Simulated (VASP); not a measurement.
# BeNi (Pm-3m) in VASP: a series of runs, part 2 of 2

VASP 6.6.1. Earlier steps stand in the parts before.

**3. Single point, PBEsol**

Input file INCAR:

```
SYSTEM = BeNi
PREC     = Accurate       ! precision mode
ENCUT    = 520            ! plane-wave cutoff, eV
EDIFF    = 1E-7           ! SCF threshold, eV
ISMEAR   = -1             ! smearing method
SIGMA    = 0.05           ! smearing width, eV
LREAL    = .FALSE.        ! projectors in reciprocal space
LASPH    = .TRUE.         ! aspherical terms in the spheres
NELM     = 100            ! most SCF steps
ALGO     = Normal         ! electronic algorithm
ISIF     = 2              ! what is computed and relaxed
LWAVE    = .FALSE.        ! write WAVECAR
LCHARG   = .FALSE.        ! write CHGCAR
GGA      = PS             ! functional
NBANDS   = 13             ! bands
```

Input file KPOINTS:

```
Automatic mesh
0
G
  16 16 16
  0 0 0
```

Input file POSCAR:

```
BeNi
1.0
    2.5833146063      0.0000000000      0.0000000000
    0.0000000000      2.5833146063      0.0000000000
    0.0000000000      0.0000000000      2.5833146063
Be Ni
1 1
Direct
    0.0000000000      0.0000000000      0.0000000000
    0.5000000000      0.5000000000      0.5000000000
```

Potentials or basis: VASP PAW PBE potentials, release 64 (Be, Ni).

Run with:

```console
cat potpaw_PBE.64/Be/POTCAR potpaw_PBE.64/Ni/POTCAR > POTCAR
mpirun -np 1 vasp_std > vasp.out
```

OUTCAR:

```text
SYSTEM = BeNi
   PREC = Accurate
   ENCUT = 520
   EDIFF = 1E-7
   ISMEAR = -1
   LREAL = .FALSE.
   LASPH = .TRUE.
   NELM = 100
   ISIF = 2
   GGA = PS

 ion  position               nearest neighbor table
   1  0.000  0.000  0.000-   2 2.24   2 2.24   2 2.24   2 2.24   2 2.24   2 2.24   2 2.24   2 2.24

   2  0.500  0.500  0.500-   1 2.24   1 2.24   1 2.24   1 2.24   1 2.24   1 2.24   1 2.24   1 2.24

  LATTYP: Found a simple cubic cell.
 ALAT       =     2.5833146063

  Lattice vectors:

 A1 = (   2.5833146063,   0.0000000000,   0.0000000000)
 A2 = (   0.0000000000,   2.5833146063,   0.0000000000)
 A3 = (   0.0000000000,   0.0000000000,   2.5833146063)

Analysis of symmetry for initial positions (statically):
=====================================================================
 Subroutine PRICEL returns:
 Original cell was already a primitive cell.

 Routine SETGRP: Setting up the symmetry group for a
 simple cubic supercell.

 Subroutine GETGRP returns: Found 48 space group operations
 (whereof 48 operations were pure point group operations)
 out of a pool of 48 trial point group operations.

[... 175 lines left out ...]
      5       7.8743      2.00000
      6       7.8743      2.00000
      7      16.2307      0.00000
      8      16.2307      0.00000
      9      16.2307      0.00000
     10      23.5993      0.00000
     11      23.5993      0.00000
     12      30.2088      0.00000
     13      37.7015      0.00000
[... 354 lines left out ...]
  band No.  band energies     occupation
      1       2.6870      2.00000
      2       4.2313      2.00000
      3       6.0782      2.00000
      4       6.8775      2.00000
      5       6.8797      2.00000
      6       7.8445      2.00000
      7       9.2015      1.16201
      8      19.1858      0.00000
      9      21.0351      0.00000
     10      22.5940      0.00000
     11      26.4207      0.00000
     12      26.6743      0.00000
     13      29.5260      0.00000

 [... further k-points ...]

------------------------ aborting loop because EDIFF is reached ----------------------------------------

  FORCE on cell =-STRESS in cart. coord.  units (eV):
  Direction    XX          YY          ZZ          XY          YZ          ZX
  --------------------------------------------------------------------------------------
  -------------------------------------------------------------------------------------
  Total        0.0291375      0.0291375      0.0291375     -0.0000000      0.0000000     -0.0000000
  in kB        2.7078884      2.7078884      2.7078884     -0.0000000      0.0000000     -0.0000000
  external PRESSURE =       2.7078884 kB  Pullay stress =       0.0000000 kB

 VOLUME and BASIS-vectors are now :
 -----------------------------------------------------------------------------
  energy-cutoff  :      520.00
  volume of cell :       17.24
      direct lattice vectors                 reciprocal lattice vectors
     2.583314606  0.000000000  0.000000000     0.387099580  0.000000000  0.000000000
     0.000000000  2.583314606  0.000000000     0.000000000  0.387099580  0.000000000
     0.000000000  0.000000000  2.583314606     0.000000000  0.000000000  0.387099580

 POSITION                                       TOTAL-FORCE (eV/Angst)
 -----------------------------------------------------------------------------------
      0.00000      0.00000      0.00000         0.000000      0.000000      0.000000
      1.29166      1.29166      1.29166         0.000000      0.000000      0.000000
 -----------------------------------------------------------------------------------
    total drift:                               -0.000000      0.000000     -0.000000

  FREE ENERGIE OF THE ION-ELECTRON SYSTEM (eV)
  ---------------------------------------------------
  free  energy   TOTEN  =       -11.1201257956 eV

  energy  without entropy=      -11.1121700715  energy(sigma->0) =      -11.11614793
```

OSZICAR:

```text
N       E                     dE             d eps       ncg     rms          rms(c)
DAV:   1     0.358953598372E+02    0.35895E+02   -0.60909E+03  4423   0.118E+03
DAV:   2    -0.123064298110E+02   -0.48202E+02   -0.44306E+02  4510   0.189E+02
DAV:   3    -0.139577171925E+02   -0.16513E+01   -0.16391E+01  5218   0.402E+01
DAV:   4    -0.139701087894E+02   -0.12392E-01   -0.12389E-01  4832   0.324E+00
DAV:   5    -0.139703848292E+02   -0.27604E-03   -0.27604E-03  5289   0.476E-01    0.159E+01
DAV:   6    -0.156477839621E+02   -0.16774E+01   -0.83797E+01  5205   0.122E+02    0.189E+01
DAV:   7    -0.111379841831E+02    0.45098E+01   -0.24410E+01  5085   0.655E+01    0.108E+00
DAV:   8    -0.111312183035E+02    0.67659E-02   -0.15093E-01  4841   0.421E+00    0.103E+00
DAV:   9    -0.111204630918E+02    0.10755E-01   -0.37765E-02  6213   0.188E+00    0.337E-01
DAV:  10    -0.111201487378E+02    0.31435E-03   -0.16428E-03  5153   0.560E-01    0.116E-01
DAV:  11    -0.111201331717E+02    0.15566E-04   -0.41053E-05  5021   0.514E-02    0.284E-02
DAV:  12    -0.111201258813E+02    0.72905E-05   -0.22027E-05  6562   0.464E-02    0.621E-03
DAV:  13    -0.111201257956E+02    0.85665E-07   -0.65806E-07  5045   0.917E-03
   1 F= -.11120126E+02 E0= -.11116148E+02  d E =-.795572E-02
```

Wall time 44 s (1 thread of Intel Xeon 8259CL, shared host); peak memory 0.16 GiB.

Results:

```yaml
Free_energy: -11.1201 eV
Pressure: 0.3 GPa
Band_gap_on_the_k_mesh: zero (bands 6 and 7 overlap by 6.48 eV)
```

Caveat: the PAW data sets were made with another functional, which shifts forces and pressure a little.

**4. Relaxation of cell and atoms, PBEsol**

This run uses another cell than the first one, of 8.66 Å³/atom.

Input file INCAR:

```
SYSTEM = BeNi
  PREC = Accurate
  ENCUT = 600
  EDIFF = 1E-6
  ISMEAR = -1
  SIGMA = 0.05
  LREAL = .False.
  LASPH = .True.
  NELM = 100
  ALGO = Normal
  ISIF = 3
  LWAVE = .False.
  LCHARG = .False.
  GGA = PS
  IBRION = 2
  NSW = 100
  EDIFFG = -0.002
```

Input file KPOINTS:

```
Automatic mesh
0
Gamma
  16 16 16
  0 0 0
```

Input file POSCAR:

```
BeNi
1.0
    2.5869995900      0.0000000000      0.0000000000
    0.0000000000      2.5869995900      0.0000000000
    0.0000000000      0.0000000000      2.5869995900
Be Ni
1 1
Direct
    0.0000000000      0.0000000000      0.0000000000
    0.5000000000      0.5000000000      0.5000000000
```

Run with:

```console
cat potpaw_PBE.64/Be/POTCAR potpaw_PBE.64/Ni/POTCAR > POTCAR
mpirun -np 1 vasp_std > vasp.out
```

Run time: 72 s. Hardware: 1 thread of Intel Xeon 8259CL, shared host; peak memory 0.18 GiB.

The run converged. Its results:

```
Free energy                           : -11.1200 eV
Relaxed volume                        : 8.63 Å³/atom
Relaxed cell                          : a = 2.584 Å, b = 2.584 Å, c = 2.584 Å, α = 90.00°, β = 90.00°, γ = 90.00°
Space group after relaxing (to 0.1 Å) : Pm-3m (No. 221)
Energy gained by relaxing             : 0.1 meV/atom
Ionic steps                           : 3
Pressure after relaxing               : 0.0 GPa
Band gap on the k mesh                : zero (bands 6 and 7 overlap by 6.48 eV)
```

Step by step:
```csv
step,energy change (eV),largest force (eV/Å),pressure (GPa),volume (Å³)
1,0.0000,0.0000,-0.60,17.31
2,-0.0001,0.0000,0.26,17.23
3,-0.0001,0.0000,0.03,17.25
```

Final structure:
```
Be Ni
1.0
     2.58405    0.00000    0.00000
     0.00000    2.58405    0.00000
     0.00000    0.00000    2.58405
Be Ni
1 1
Cartesian
  0.0000 0.0000 0.0000
  1.2920 1.2920 1.2920
```

Levels at points of the mesh, in eV from the Fermi level:
| k point | band 2 | band 3 | band 4 | band 5 | band 6 | band 7 | band 8 | band 9 | band 10 |
| --- | --- | --- | --- | --- | --- | --- | --- | --- | --- |
| (0.00, 0.00, 0.00) | -3.68 | -3.68 | -1.34 | -1.34 | -1.34 | 7.01 | 7.01 | 7.01 | 14.37 |
| (0.50, 0.00, 0.00) | -4.97 | -3.25 | -2.39 | -2.39 | -1.26 | 0.00 | 11.77 | 11.77 | 15.10 |
| (0.50, 0.50, 0.00) | -3.36 | -2.15 | -2.15 | -2.00 | -2.00 | -0.76 | 5.00 | 6.04 | 12.10 |
| (0.50, 0.50, 0.50) | -4.72 | -4.72 | -0.72 | -0.72 | 5.72 | 5.72 | 5.72 | 6.17 | 6.17 |

Caveat: the PAW data sets were made with another functional, which shifts forces and pressure a little. Spin polarisation is off, so any magnetic state and its effect on volume and gap are missing.
